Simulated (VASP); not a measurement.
# Bi2Te3 (R-3m) in VASP: single point with PBEsol

Aim: the single point of Bi2Te3 with PBEsol.

All numbers are computed with VASP 6.6.1; they aren't measurements. Logs are shortened: lines on timing, memory, paths and dates and some standing lists are left out, and cuts for length are marked.

### 1 The cell of the first run

The structure is trigonal, space group R-3m (No. 166). Conventional cell: a = 4.386 Å, b = 4.386 Å, c = 30.649 Å, α = 90.00°, β = 90.00°, γ = 120.00°. Bi (site symmetry 3m) has 6 Te at 3.06 to 3.24 Å within 4.0 Å. Te (site symmetry -3m) has 6 Bi at 3.24 Å and 12 Te at 4.39 to 4.52 Å within 4.6 Å. Te (site symmetry 3m) has 3 Bi at 3.06 Å and 3 Te at 3.71 Å within 4.0 Å.

### 2 Single point, PBEsol (strain zz of +0.005, then relaxed in part)

File INCAR:

```
PREC     = Accurate       # precision mode
ENCUT    = 520            # plane-wave cutoff, eV
EDIFF    = 1E-6           # SCF threshold, eV
ISMEAR   = 0              # smearing method
SIGMA    = 0.01           # smearing width, eV
LREAL    = F              # projectors in reciprocal space
LASPH    = T              # aspherical terms in the spheres
NELM     = 80             # most SCF steps
ALGO     = Normal         # electronic algorithm
ISIF     = 2              # what is computed and relaxed
LWAVE    = F              # write WAVECAR
LCHARG   = F              # write CHGCAR
GGA      = PS             # functional
NBANDS   = 32             # bands
```

File KPOINTS:

```
regular mesh
0
Gamma
  9 9 9
```

File POSCAR:

```
Bi2Te3
1.0
    2.1929998785      1.2661290702     10.2164953350
   -2.1929998785      1.2661290702     10.2164953350
    0.0000000000     -2.5322581403     10.2164953350
Bi Te
2 3
Direct
    0.3994080128      0.3994080128      0.3994080128
    0.6005919872      0.6005919872      0.6005919872
    1.0000000000      0.0000000000      0.0000000000
    0.2110068412      0.2110068412      0.2110068412
    0.7889931588      0.7889931588      0.7889931588
```

Potentials or basis: VASP PAW PBE potentials, release 64 (Bi_d, Te).

Started as:

```console
cat potpaw_PBE.64/Bi_d/POTCAR potpaw_PBE.64/Te/POTCAR > POTCAR
mpirun -np 1 vasp_std > vasp.out
```

OUTCAR:

```text
PREC = Accurate
   ENCUT = 520
   EDIFF = 1E-6
   ISMEAR = 0
   LREAL = F
   LASPH = T
   NELM = 80
   ISIF = 2
   GGA = PS

 ion  position               nearest neighbor table
   1  0.399  0.399  0.399-   5 3.06   5 3.06   5 3.06   3 3.24   3 3.24   3 3.24
   2  0.601  0.601  0.601-   4 3.06   4 3.06   4 3.06   3 3.24   3 3.24   3 3.24
   3  0.000  0.000  0.000-   2 3.24   1 3.24   2 3.24   2 3.24   1 3.24   1 3.24
   4  0.211  0.211  0.211-   2 3.06   2 3.06   2 3.06
   5  0.789  0.789  0.789-   1 3.06   1 3.06   1 3.06

  LATTYP: Found a trigonal (rhomboedric) cell.
 ALAT       =    10.5256405135
 COS(alpha) =     0.9131819266

  Lattice vectors:

 A1 = (   2.1929998785,   1.2661290702,  10.2164953350)
 A2 = (  -2.1929998785,   1.2661290702,  10.2164953350)
 A3 = (   0.0000000000,  -2.5322581403,  10.2164953350)

Analysis of symmetry for initial positions (statically):
=====================================================================
 Subroutine PRICEL returns:
 Original cell was already a primitive cell.

 Routine SETGRP: Setting up the symmetry group for a
 trigonal (rhombohedral) supercell.

 Subroutine GETGRP returns: Found 12 space group operations
 (whereof 12 operations were pure point group operations)
 out of a pool of 12 trial point group operations.

The static configuration has the point symmetry D_3d.

Analysis of symmetry for dynamics (positions and initial velocities):
=====================================================================
 Subroutine PRICEL returns:
 Original cell was already a primitive cell.

 Routine SETGRP: Setting up the symmetry group for a
 trigonal (rhombohedral) supercell.

 Subroutine GETGRP returns: Found 12 space group operations
 (whereof 12 operations were pure point group operations)
 out of a pool of 12 trial point group operations.

The dynamic configuration has the point symmetry D_3d.

 Subroutine INISYM returns: Found 12 space group operations
 (whereof 12 operations are pure point group operations),
 and found     1 'primitive' translations

----------------------------------------------------------------------------------------

                                     Primitive cell

  volume of cell :     170.2040

  direct lattice vectors                    reciprocal lattice vectors
     2.192999879  1.266129070 10.216495335     0.227998189  0.131634816  0.032626975
    -2.192999879  1.266129070 10.216495335    -0.227998189  0.131634816  0.032626975
     0.000000000 -2.532258140 10.216495335     0.000000000 -0.263269631  0.032626975

  length of vectors
    10.525640514 10.525640514 10.525640513     0.265283656  0.265283656  0.265283656

  position of ions in fractional coordinates (direct lattice)
     0.399408013  0.399408013  0.399408013
     0.600591987  0.600591987  0.600591987
     0.000000000  0.000000000  0.000000000
     0.211006841  0.211006841  0.211006841
     0.788993159  0.788993159  0.788993159

  ion indices of the primitive-cell ions
   primitive index   ion index
                 1           1
                 2           2
                 3           3
                 4           4
                 5           5

----------------------------------------------------------------------------------------

 KPOINTS: regular mesh

Automatic generation of k-mesh.
 Grid dimensions read from file:
 generate k-points for:    9    9    9

 Generating k-lattice:

  Cartesian coordinates                     Fractional coordinates (reciprocal lattice)
     0.025333132  0.014626091  0.003625219     0.111111111  0.000000000  0.000000000
    -0.025333132  0.014626091  0.003625219     0.000000000  0.111111111  0.000000000
     0.000000000 -0.029252181  0.003625219     0.000000000  0.000000000  0.111111111

  Length of vectors
     0.029475962  0.029475962  0.029475962

  Shift w.r.t. Gamma in fractional coordinates (k-lattice)
     0.000000000  0.000000000  0.000000000

 Subroutine IBZKPT returns following result:
 ===========================================

 Found     85 irreducible k-points:

 Following reciprocal coordinates:
            Coordinates               Weight
  0.000000  0.000000  0.000000      1.000000
  0.111111 -0.000000 -0.000000      6.000000
  0.222222 -0.000000  0.000000      6.000000
  0.333333 -0.000000 -0.000000      6.000000
  0.444444 -0.000000  0.000000      6.000000
  0.111111  0.111111 -0.000000      6.000000
[... 16 lines left out ...]
 -0.333333  0.333333  0.000000      6.000000
  0.444444  0.444444  0.000000      6.000000
 [... further k-points ...]
   k-points           NKPTS =     85   k-points in BZ     NKDIM =     85   number of bands    NBANDS=     32
   number of dos      NEDOS =    301   number of ions     NIONS =      5
   total plane-waves  NPLWV = 512000
   dimension x,y,z NGX =    80 NGY =   80 NGZ =   80
   dimension x,y,z NGXF=   160 NGYF=  160 NGZF=  160
   ions per type =               2   3
   NGX,Y,Z   is equivalent  to a cutoff of  12.64, 12.64, 12.64 a.u.
   NGXF,Y,Z  is equivalent  to a cutoff of  25.27, 25.27, 25.27 a.u.
 SYSTEM =  unknown system
   PREC   = accura    normal or accurate (medium, high low for compatibility)
   ISTART =      0    job   : 0-new  1-cont  2-samecut
   ICHARG =      2    charge: 1-file 2-atom 10-const
   ISPIN  =      1    spin polarized calculation?
   LNONCOLLINEAR =      F non collinear calculations
   LSORBIT =      F    spin-orbit coupling
   LASPH  =      T    aspherical Exc in radial PAW
   ENCUT  =  520.0 eV  38.22 Ry    6.18 a.u.  19.57 19.57 19.57*2*pi/ulx,y,z
   NELM   =     80;   NELMIN=  2; NELMDL= -5     # of ELM steps
   EDIFF  = 0.1E-05   stopping-criterion for ELM
   LREAL  =      F    real-space projection
   EDIFFG = 0.1E-04   stopping-criterion for IOM
   NSW    =      0    number of steps for IOM
   IBRION =     -1    ionic relax: 0-MD 1-quasi-New 2-CG
   NFREE  =      0    steps in history (QN), initial steepest desc. (CG)
   ISIF   =      2    stress and relaxation
   ISYM   =      2    0-nonsym 1-usesym 2-fastsym
   POTIM  = 0.5000    time-step for ionic-motion
   TEBEG  =    0.0;   TEEND  =   0.0 temperature during run
   PSTRESS=    0.0 pullay stress
   NELECT =      48.0000    total number of electrons
   NUPDOWN=      -1.0000    fix difference up-down
   EMIN   =  10.00;   EMAX   =-10.00  energy-range for DOS
   EFERMI =   0.00;   METHOD = LEGACY
   ISMEAR =     0;   SIGMA  =   0.01  broadening in eV -4-tet -1-fermi 0-gaus
   EFERMI_NEDOS =   21; number of points for ismear=-14 and -15
   IALGO  =     38    algorithm
   IMIX   =      4    mixing-type and parameters
     AMIX     =   0.40;   BMIX     =  1.00
     AMIX_MAG =   1.60;   BMIX_MAG =  1.00
  volume/ion in A,a.u.               =      34.04       229.72
  Fermi-wavevector in a.u.,A,eV,Ry     =   1.073574  2.028761 15.681546  1.152561
  Thomas-Fermi vector in A             =   2.209377
   LORBIT       =      0    0 simple, 1 ext, 2 COOP (PROOUT), +10 PAW based schemes
   GGA     = PS    functional components
   LHFCALC =     F    Hartree Fock is set to
   AEXX    =    0.0000 exact exchange contribution
   IVDW    =     0    specifies the selected vdW correction
   LEPSILON=     F    determine dielectric tensor
   LRPA    =     F    only Hartree local field effects (RPA)
 non-spin polarized calculation
 Gauss-broadening in eV      SIGMA  =   0.01
  energy-cutoff  :      520.00
  volume of cell :      170.20
 maximum number of plane-waves:      4604
   NGX = 39   NGY = 39   NGZ = 39

 number of electron      48.0000000 magnetization

 Free energy of the ion-electron system (eV)
  ---------------------------------------------------
  ext. energy  EPLUGINS =         0.00000000
  ---------------------------------------------------
  free energy    TOTEN  =       -20.29371288 eV

  energy without entropy =      -20.29371288  energy(sigma->0) =      -20.29371288

 E-fermi :   6.0125     XC(G=0):  -9.4601

 val. band max:        5.9683212637   @ k =   0.0000   0.0000   0.0000
 cond. band min:       6.2174353810   @ k =   0.0000   0.0000   0.0000
 fundamental gap:      0.2491141172
 Fermi energy:         6.0124929509

 k-point     1 :       0.0000    0.0000    0.0000
  band No.  band energies     occupation
      1     -17.1137      2.00000
      2     -17.1137      2.00000
      3     -17.1122      2.00000
      4     -17.1122      2.00000
      5     -17.1048      2.00000
      6     -17.1034      2.00000
[... 24 lines left out ...]
     31      10.7908      0.00000
     32      11.3759      0.00000

 k-point     2 :       0.1111   -0.0000   -0.0000
  band No.  band energies     occupation
      1     -17.1148      2.00000
      2     -17.1131      2.00000
      3     -17.1125      2.00000
      4     -17.1110      2.00000
      5     -17.1039      2.00000
      6     -17.1027      2.00000
[... 24 lines left out ...]
     31      10.5184      0.00000
     32      10.9170      0.00000

 k-point     3 :       0.2222   -0.0000    0.0000
  band No.  band energies     occupation
      1     -17.1180      2.00000
      2     -17.1159      2.00000
      3     -17.1103      2.00000
      4     -17.1087      2.00000
      5     -17.1037      2.00000
      6     -17.1014      2.00000
[... 24 lines left out ...]
     31       9.8172      0.00000
     32      11.1829      0.00000

 k-point     4 :       0.3333   -0.0000   -0.0000
  band No.  band energies     occupation
      1     -17.1220      2.00000
      2     -17.1193      2.00000
      3     -17.1092      2.00000
      4     -17.1069      2.00000
      5     -17.1052      2.00000
      6     -17.1028      2.00000
[... 24 lines left out ...]
     31      10.1366      0.00000
     32      11.1659      0.00000

 k-point     5 :       0.4444   -0.0000    0.0000
  band No.  band energies     occupation
      1     -17.1246      2.00000
      2     -17.1216      2.00000
      3     -17.1091      2.00000
      4     -17.1063      2.00000
      5     -17.1062      2.00000
      6     -17.1038      2.00000
[... 584 lines left out ...]
     31      10.1465      0.00000
     32      11.5952      0.00000

 k-point    22 :      -0.4444    0.3333    0.0000
  band No.  band energies     occupation
      1     -17.1203      2.00000
      2     -17.1185      2.00000
      3     -17.1128      2.00000
      4     -17.1094      2.00000
      5     -17.1022      2.00000
      6     -17.1005      2.00000
[... 24 lines left out ...]
     31      10.4581      0.00000
     32      11.8595      0.00000

 k-point    23 :      -0.3333    0.3333    0.0000
  band No.  band energies     occupation
      1     -17.1174      2.00000
      2     -17.1174      2.00000
      3     -17.1159      2.00000
      4     -17.1108      2.00000
      5     -17.0984      2.00000
      6     -17.0984      2.00000
[... 24 lines left out ...]
     31      11.3841      0.00000
     32      11.8577      0.00000

 k-point    24 :       0.4444    0.4444    0.0000
  band No.  band energies     occupation
      1     -17.1246      2.00000
      2     -17.1217      2.00000
      3     -17.1091      2.00000
      4     -17.1063      2.00000
      5     -17.1062      2.00000
      6     -17.1038      2.00000
[... 24 lines left out ...]
     31      10.8094      0.00000
     32      11.5570      0.00000

 [... further k-points ...]
[... 5 lines left out ...]
  --------------------------------------------------------------------------------------
  -------------------------------------------------------------------------------------
  Total       -0.3522835     -0.3522835     -0.5024506      0.0000000     -0.0000000      0.0000000
  in kB       -3.3161418     -3.3161418     -4.7297060      0.0000000     -0.0000000      0.0000000
  external PRESSURE =      -3.7873299 kB  Pullay stress =       0.0000000 kB

 VOLUME and BASIS-vectors are now :
 -----------------------------------------------------------------------------
  energy-cutoff  :      520.00
  volume of cell :      170.20
      direct lattice vectors                 reciprocal lattice vectors
     2.192999879  1.266129070 10.216495335     0.227998189  0.131634816  0.032626975
    -2.192999879  1.266129070 10.216495335    -0.227998189  0.131634816  0.032626975
     0.000000000 -2.532258140 10.216495335     0.000000000 -0.263269631  0.032626975

 POSITION                                       TOTAL-FORCE (eV/Angst)
 -----------------------------------------------------------------------------------
      0.00000      0.00000     12.24165        -0.000000     -0.000000     -0.010998
      0.00000      0.00000     18.40784        -0.000000      0.000000      0.010998
      0.00000      0.00000      0.00000         0.000000     -0.000000      0.000000
      0.00000      0.00000      6.46725        -0.000000     -0.000000     -0.017919
      0.00000      0.00000     24.18223        -0.000000      0.000000      0.017919
 -----------------------------------------------------------------------------------
    total drift:                                0.000000      0.000000     -0.000000

  FREE ENERGIE OF THE ION-ELECTRON SYSTEM (eV)
  ---------------------------------------------------
  free  energy   TOTEN  =       -20.2937128809 eV

  energy  without entropy=      -20.2937128809  energy(sigma->0) =      -20.29371288
```

It took 41 min on 1 thread of Intel Xeon Platinum 8259CL at 2.50GHz (Skylake/Cascade Lake), shared host; peak memory 1.1 GiB.

What came out:

| Quantity | Value |
| --- | --- |
| Free energy | -20.2937 eV |
| Pressure | -0.4 GPa |
| Largest force | 0.018 eV/Å |
| Band gap on the k mesh | 0.25 eV |

Forces on the atoms (eV/Å):
```
Bi   0.000  0.000 -0.011
Bi   0.000  0.000  0.011
Te   0.000  0.000  0.000
Te   0.000  0.000 -0.018
Te   0.000  0.000  0.018
```

Stress tensor (GPa, compression positive):
```
-0.33  0.00  0.00
 0.00 -0.33  0.00
 0.00  0.00 -0.47
```

Caveat: the cell differs from its parent crystal (strain zz of +0.005, then relaxed in part); the PAW data sets were made with another functional, which shifts forces and pressure a little; spin-orbit coupling is left out, which moves the levels of the heavy elements; an odd mesh through Γ misses points on the zone boundary, where band edges can lie.
